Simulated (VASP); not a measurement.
# ZrAl2 (P6_3/mmc) in VASP: relaxation of cell and atoms with PBEsol

Aim: the relaxation of cell and atoms of ZrAl2 with PBEsol.

All numbers are computed with VASP 6.6.1; they aren't measurements. Logs are shortened: lines on timing, memory, paths and dates and some standing lists are left out, and cuts for length are marked.

## (1) The cell of the first run

It takes space group P6_3/mmc (No. 194, hexagonal). The conventional cell has a = 5.291 Å, b = 5.291 Å, c = 8.779 Å, α = 90.00°, β = 90.00°, γ = 120.00°. Within 4.1 Å of Zr (site symmetry 3m) lie 12 Al at 3.11 to 3.14 Å and 4 Zr at 3.25 to 3.26 Å. Within 3.4 Å of Al (site symmetry mm2) lie 6 Al at 2.58 to 2.71 Å and 6 Zr at 3.11 to 3.14 Å. Al (site symmetry -3m) has 6 Al at 2.70 Å and 6 Zr at 3.11 Å within 3.6 Å.

## (2) Relaxation of cell and atoms, PBEsol

Contents of INCAR:

```
SYSTEM = ZrAl2
PREC = Accurate
ENCUT = 500
EDIFF = 1E-7
ISMEAR = 0
SIGMA = 0.1
LREAL = .FALSE.
LASPH = .TRUE.
NELM = 120
ALGO = Normal
ISIF = 3
LWAVE = .FALSE.
LCHARG = .FALSE.
GGA = PS
IBRION = 2
NSW = 70
EDIFFG = -0.005
GGA_COMPAT = .FALSE.
NELMIN = 4
```

Contents of KPOINTS:

```
Automatic mesh
0
G
  9 9 4
  0 0 0
```

Contents of POSCAR:

```
ZrAl2
1.0
    5.2912098629      0.0000000000      0.0000000000
   -2.6456049314      4.5823221580      0.0000000000
    0.0000000000      0.0000000000      8.7794197676
Zr Al
4 8
Direct
    0.3333333333      0.6666666667      0.4352974018
    0.6666666667      0.3333333333      0.9352974018
    0.6666666667      0.3333333333      0.5647025982
    0.3333333333      0.6666666667      0.0647025982
    0.1706875318      0.3413750636      0.7500000000
    0.8293124682      0.1706875318      0.2500000000
    0.3413750636      0.1706875318      0.2500000000
    0.6586249364      0.8293124682      0.7500000000
    0.0000000000      0.0000000000      0.0000000000
    0.0000000000      0.0000000000      0.5000000000
    0.8293124682      0.6586249364      0.2500000000
    0.1706875318      0.8293124682      0.7500000000
```

Potentials or basis: VASP PAW PBE potentials, release 64 (Zr_sv, Al).

Command:

```bash
$ cat potpaw_PBE.64/Zr_sv/POTCAR potpaw_PBE.64/Al/POTCAR > POTCAR
$ mpirun -np 1 vasp_std > vasp.out
```

OUTCAR:

```text
SYSTEM = ZrAl2
   PREC = Accurate
   ENCUT = 500
   EDIFF = 1E-7
   ISMEAR = 0
   LREAL = .FALSE.
   LASPH = .TRUE.
   NELM = 120
   ISIF = 3
   GGA = PS
   IBRION = 2
   NSW = 70
   EDIFFG = -0.005
   NELMIN = 4

 ion  position               nearest neighbor table
   1  0.333  0.667  0.435-   7 3.11  11 3.11   6 3.11   6 3.11   7 3.11  11 3.11  10 3.11  10 3.11
                            10 3.11  12 3.14   5 3.14   8 3.14   4 3.25   3 3.26   3 3.26   3 3.26
   2  0.667  0.333  0.935-   8 3.11   5 3.11  12 3.11  12 3.11   8 3.11   5 3.11   9 3.11   9 3.11
                             9 3.11   6 3.14  11 3.14   7 3.14   3 3.25   4 3.26   4 3.26   4 3.26
   3  0.667  0.333  0.565-   8 3.11   5 3.11  12 3.11  12 3.11   8 3.11   5 3.11  10 3.11  10 3.11
                            10 3.11   6 3.14  11 3.14   7 3.14   2 3.25   1 3.26   1 3.26   1 3.26
   4  0.333  0.667  0.065-   7 3.11  11 3.11   6 3.11   6 3.11   7 3.11  11 3.11   9 3.11   9 3.11
                             9 3.11  12 3.14   5 3.14   8 3.14   1 3.25   2 3.26   2 3.26   2 3.26
   5  0.171  0.341  0.750-  12 2.58   8 2.58  10 2.70   9 2.70  12 2.71   8 2.71   3 3.11   2 3.11
                             2 3.11   3 3.11   1 3.14   4 3.14
   6  0.829  0.171  0.250-  11 2.58   7 2.58  10 2.70   9 2.70  11 2.71   7 2.71   4 3.11   1 3.11
                             1 3.11   4 3.11   3 3.14   2 3.14
   7  0.341  0.171  0.250-   6 2.58  11 2.58  10 2.70   9 2.70   6 2.71  11 2.71   1 3.11   4 3.11
                             1 3.11   4 3.11   3 3.14   2 3.14
   8  0.659  0.829  0.750-  12 2.58   5 2.58  10 2.70   9 2.70  12 2.71   5 2.71   2 3.11   3 3.11
                             2 3.11   3 3.11   1 3.14   4 3.14
   9  0.000  0.000  0.000-   6 2.70  12 2.70  11 2.70   5 2.70   7 2.70   8 2.70   2 3.11   4 3.11
                             4 3.11   2 3.11   2 3.11   4 3.11
  10  0.000  0.000  0.500-   6 2.70  12 2.70  11 2.70   5 2.70   7 2.70   8 2.70   1 3.11   3 3.11
                             1 3.11   3 3.11   3 3.11   1 3.11
  11  0.829  0.659  0.250-   6 2.58   7 2.58   9 2.70  10 2.70   6 2.71   7 2.71   4 3.11   1 3.11
                             1 3.11   4 3.11   3 3.14   2 3.14
  12  0.171  0.829  0.750-   5 2.58   8 2.58   9 2.70  10 2.70   5 2.71   8 2.71   2 3.11   3 3.11
                             3 3.11   2 3.11   4 3.14   1 3.14

  LATTYP: Found a hexagonal cell.
 ALAT       =     5.2912098629
 C/A-ratio  =     1.6592461828

  Lattice vectors:

 A1 = (   5.2912098629,   0.0000000000,   0.0000000000)
 A2 = (  -2.6456049314,   4.5823221580,   0.0000000000)
 A3 = (   0.0000000000,   0.0000000000,   8.7794197676)

Analysis of symmetry for initial positions (statically):
=====================================================================
 Subroutine PRICEL returns:
 Original cell was already a primitive cell.

 Routine SETGRP: Setting up the symmetry group for a
 hexagonal supercell.

 Subroutine GETGRP returns: Found 24 space group operations
 (whereof 12 operations were pure point group operations)
 out of a pool of 24 trial point group operations.

The static configuration has the point symmetry D_3d.
 The point group associated with its full space group is D_6h.

Analysis of symmetry for dynamics (positions and initial velocities):
=====================================================================
 Subroutine PRICEL returns:
 Original cell was already a primitive cell.

 Routine SETGRP: Setting up the symmetry group for a
 hexagonal supercell.

 Subroutine GETGRP returns: Found 24 space group operations
 (whereof 12 operations were pure point group operations)
 out of a pool of 24 trial point group operations.

The dynamic configuration has the point symmetry D_3d.
 The point group associated with its full space group is D_6h.

 Subroutine INISYM returns: Found 24 space group operations
 (whereof 12 operations are pure point group operations),
 and found     1 'primitive' translations

----------------------------------------------------------------------------------------

                                     Primitive cell

  volume of cell :     212.8661

  direct lattice vectors                    reciprocal lattice vectors
     5.291209863  0.000000000  0.000000000     0.188992693  0.109114982  0.000000000
    -2.645604931  4.582322158  0.000000000     0.000000000  0.218229964  0.000000000
     0.000000000  0.000000000  8.779419768     0.000000000  0.000000000  0.113902744

  length of vectors
     5.291209863  5.291209863  8.779419768     0.218229964  0.218229964  0.113902744

  position of ions in fractional coordinates (direct lattice)
     0.333333333  0.666666667  0.435297402
     0.666666667  0.333333333  0.935297402
     0.666666667  0.333333333  0.564702598
     0.333333333  0.666666667  0.064702598
     0.170687532  0.341375064  0.750000000
     0.829312468  0.170687532  0.250000000
     0.341375064  0.170687532  0.250000000
     0.658624936  0.829312468  0.750000000
     0.000000000  0.000000000  0.000000000
     0.000000000  0.000000000  0.500000000
     0.829312468  0.658624936  0.250000000
     0.170687532  0.829312468  0.750000000

  ion indices of the primitive-cell ions
   primitive index   ion index
                 1           1
                 2           2
                 3           3
                 4           4
                 5           5
                 6           6
                 7           7
                 8           8
                 9           9
                10          10
                11          11
                12          12

----------------------------------------------------------------------------------------

 KPOINTS: Automatic mesh

Automatic generation of k-mesh.
 Grid dimensions read from file:
 generate k-points for:    9    9    4

 Generating k-lattice:

  Cartesian coordinates                     Fractional coordinates (reciprocal lattice)
     0.020999188  0.012123887  0.000000000     0.111111111  0.000000000  0.000000000
     0.000000000  0.024247774  0.000000000     0.000000000  0.111111111  0.000000000
     0.000000000  0.000000000  0.028475686     0.000000000  0.000000000  0.250000000

  Length of vectors
     0.024247774  0.024247774  0.028475686

  Shift w.r.t. Gamma in fractional coordinates (k-lattice)
     0.000000000  0.000000000  0.000000000

 Subroutine IBZKPT returns following result:
 ===========================================

 Found     36 irreducible k-points:

 Following reciprocal coordinates:
            Coordinates               Weight
  0.000000  0.000000  0.000000      1.000000
  0.111111  0.000000  0.000000      6.000000
  0.222222  0.000000  0.000000      6.000000
  0.333333  0.000000  0.000000      6.000000
  0.444444  0.000000  0.000000      6.000000
  0.111111  0.111111  0.000000      6.000000
[... 16 lines left out ...]
  0.333333  0.222222  0.250000     24.000000
  0.333333  0.333333  0.250000      4.000000
 [... further k-points ...]
   k-points           NKPTS =     36   k-points in BZ     NKDIM =     36   number of bands    NBANDS=     43
   number of dos      NEDOS =    301   number of ions     NIONS =     12
   total plane-waves  NPLWV = 102400
   dimension x,y,z NGX =    40 NGY =   40 NGZ =   64
   dimension x,y,z NGXF=    80 NGYF=   80 NGZF=  128
   ions per type =               4   8
   NGX,Y,Z   is equivalent  to a cutoff of  12.57, 12.57, 12.12 a.u.
   NGXF,Y,Z  is equivalent  to a cutoff of  25.14, 25.14, 24.24 a.u.
 SYSTEM =  ZrAl2
   PREC   = accura    normal or accurate (medium, high low for compatibility)
   ISTART =      0    job   : 0-new  1-cont  2-samecut
   ICHARG =      2    charge: 1-file 2-atom 10-const
   ISPIN  =      1    spin polarized calculation?
   LNONCOLLINEAR =      F non collinear calculations
   LSORBIT =      F    spin-orbit coupling
   LASPH  =      T    aspherical Exc in radial PAW
   ENCUT  =  500.0 eV  36.75 Ry    6.06 a.u.   9.65  9.65 16.01*2*pi/ulx,y,z
   NELM   =    120;   NELMIN=  4; NELMDL= -5     # of ELM steps
   EDIFF  = 0.1E-06   stopping-criterion for ELM
   LREAL  =      F    real-space projection
   EDIFFG = -.5E-02   stopping-criterion for IOM
   NSW    =     70    number of steps for IOM
   IBRION =      2    ionic relax: 0-MD 1-quasi-New 2-CG
   NFREE  =      1    steps in history (QN), initial steepest desc. (CG)
   ISIF   =      3    stress and relaxation
   ISYM   =      2    0-nonsym 1-usesym 2-fastsym
   POTIM  = 0.5000    time-step for ionic-motion
   TEBEG  =    0.0;   TEEND  =   0.0 temperature during run
   PSTRESS=    0.0 pullay stress
   NELECT =      72.0000    total number of electrons
   NUPDOWN=      -1.0000    fix difference up-down
   EMIN   =  10.00;   EMAX   =-10.00  energy-range for DOS
   EFERMI =   0.00;   METHOD = LEGACY
   ISMEAR =     0;   SIGMA  =   0.10  broadening in eV -4-tet -1-fermi 0-gaus
   EFERMI_NEDOS =   21; number of points for ismear=-14 and -15
   IALGO  =     38    algorithm
   IMIX   =      4    mixing-type and parameters
     AMIX     =   0.40;   BMIX     =  1.00
     AMIX_MAG =   1.60;   BMIX_MAG =  1.00
  volume/ion in A,a.u.               =      17.74       119.71
  Fermi-wavevector in a.u.,A,eV,Ry     =   1.140644  2.155505 17.702120  1.301069
  Thomas-Fermi vector in A             =   2.277346
   LORBIT       =      0    0 simple, 1 ext, 2 COOP (PROOUT), +10 PAW based schemes
   GGA     = PS    functional components
   LHFCALC =     F    Hartree Fock is set to
   AEXX    =    0.0000 exact exchange contribution
   IVDW    =     0    specifies the selected vdW correction
   LEPSILON=     F    determine dielectric tensor
   LRPA    =     F    only Hartree local field effects (RPA)
 conjugate gradient relaxation of ions
 non-spin polarized calculation
 Gauss-broadening in eV      SIGMA  =   0.10
  energy-cutoff  :      500.00
  volume of cell :      212.87
 maximum number of plane-waves:      5456
 NGX is ok and might be reduce to    40
   NGX = 19   NGY = 19   NGZ = 33

--------------------------------------- Ionic step        1  -------------------------------------------

 number of electron      72.0000002 magnetization

 Free energy of the ion-electron system (eV)
  ---------------------------------------------------
  ext. energy  EPLUGINS =         0.00000000
  ---------------------------------------------------
  free energy    TOTEN  =       -75.57582030 eV

  energy without entropy =      -75.55442140  energy(sigma->0) =      -75.56512085

------------------------ aborting loop because EDIFF is reached ----------------------------------------

  FORCE on cell =-STRESS in cart. coord.  units (eV):
  Direction    XX          YY          ZZ          XY          YZ          ZX
  --------------------------------------------------------------------------------------
  -------------------------------------------------------------------------------------
  Total       -3.3936587     -3.3936587     -3.4167187     -0.0000000      0.0000000      0.0000000
  in kB      -25.5430247    -25.5430247    -25.7165901     -0.0000000      0.0000000      0.0000000
  external PRESSURE =     -25.6008798 kB  Pullay stress =       0.0000000 kB
[... 169 lines left out ...]
  energy  without entropy=      -75.5928227197  energy(sigma->0) =      -75.60354559

--------------------------------------- Ionic step        5  -------------------------------------------

 number of electron      72.0000002 magnetization

 Free energy of the ion-electron system (eV)
  ---------------------------------------------------
  ext. energy  EPLUGINS =         0.00000000
  ---------------------------------------------------
  free energy    TOTEN  =       -75.61420988 eV

  energy without entropy =      -75.59280468  energy(sigma->0) =      -75.60350728

 E-fermi :   8.9731     XC(G=0): -10.9709

 val. band max:        8.9720879974   @ k =   0.3333   0.3333   0.5000
 cond. band min:       8.9748432650   @ k =   0.3333   0.3333   0.0000
 fundamental gap:      0.0027552676
 Fermi energy:         8.9731046645

 k-point     1 :       0.0000    0.0000    0.0000
  band No.  band energies     occupation
      1     -39.5071      2.00000
      2     -39.4851      2.00000
      3     -39.4432      2.00000
      4     -39.4211      2.00000
      5     -17.7216      2.00000
      6     -17.7216      2.00000
[... 1093 lines left out ...]
     42      10.9640      0.00000
     43      11.2881      0.00000

 [... further k-points ...]
[... 5 lines left out ...]
  --------------------------------------------------------------------------------------
  -------------------------------------------------------------------------------------
  Total       -0.0519778     -0.0519778     -0.0587957     -0.0000000      0.0000000      0.0000000
  in kB       -0.3999566     -0.3999566     -0.4524185     -0.0000000      0.0000000      0.0000000
  external PRESSURE =      -0.4174439 kB  Pullay stress =       0.0000000 kB
[... 27 lines left out ...]
  FREE ENERGIE OF THE ION-ELECTRON SYSTEM (eV)
  ---------------------------------------------------
  free  energy   TOTEN  =       -75.6142098813 eV

  energy  without entropy=      -75.5928046810  energy(sigma->0) =      -75.60350728

 reached required accuracy - stopping structural energy minimisation
```

It took 55 min on 1 thread of Intel Xeon 8259CL, shared host; peak memory 0.47 GiB.

What came out:

```yaml
Free_energy: -75.6142 eV
Relaxed_volume: 17.35 Å³/atom
Relaxed_cell: a = 5.254 Å, b = 5.254 Å, c = 8.710 Å, α = 90.00°, β = 90.00°, γ = 120.00°
Space_group_after_relaxing_to_0.1_Å: P6_3/mmc (No. 194)
Energy_gained_by_relaxing: 3.2 meV/atom
Ionic_steps: 5
Pressure_after_relaxing: 0.0 GPa
Largest_force_after_relaxing: 0.004 eV/Å
Band_gap_on_the_k_mesh: zero (bands 36 and 37 overlap by 0.18 eV)
```

Forces in eV/Å, atoms in the order of the input:
```
Zr   0.000  0.000  0.002
Zr   0.000  0.000  0.002
Zr   0.000  0.000 -0.002
Zr   0.000  0.000 -0.002
Al   0.000  0.004  0.000
Al  -0.003  0.002  0.000
Al   0.003  0.002  0.000
Al  -0.003 -0.002  0.000
Al   0.000  0.000  0.000
Al   0.000  0.000  0.000
Al   0.000 -0.004  0.000
Al   0.003 -0.002  0.000
```

Step by step:
```tsv
step	energy change (eV)	largest force (eV/Å)	pressure (GPa)	volume (Å³)
1	0.0000	0.0098	-2.56	212.87
2	-0.0103	0.0163	2.35	204.25
3	-0.0385	0.0050	0.00	208.16
4	-0.0384	0.0051	0.05	208.06
5	-0.0384	0.0039	-0.04	208.22
```

Final structure:
```yaml
crystal:
  lattice:
    - [5.25382, 0.00000, 0.00000]
    - [-2.62691, 4.54994, 0.00000]
    - [0.00000, 0.00000, 8.71032]
  atoms:
    - { symbol: Zr, position: [0.33333, 0.66667, 0.43533] }
    - { symbol: Zr, position: [0.66667, 0.33333, 0.93533] }
    - { symbol: Zr, position: [0.66667, 0.33333, 0.56467] }
    - { symbol: Zr, position: [0.33333, 0.66667, 0.06467] }
    - { symbol: Al, position: [0.17070, 0.34139, 0.75000] }
    - { symbol: Al, position: [0.82930, 0.17070, 0.25000] }
    - { symbol: Al, position: [0.34139, 0.17070, 0.25000] }
    - { symbol: Al, position: [0.65861, 0.82930, 0.75000] }
    - { symbol: Al, position: [0.00000, 0.00000, 0.00000] }
    - { symbol: Al, position: [0.00000, 0.00000, 0.50000] }
    - { symbol: Al, position: [0.82930, 0.65861, 0.25000] }
    - { symbol: Al, position: [0.17070, 0.82930, 0.75000] }
```

Caveat: the PAW data sets were made with another functional, which shifts forces and pressure a little.
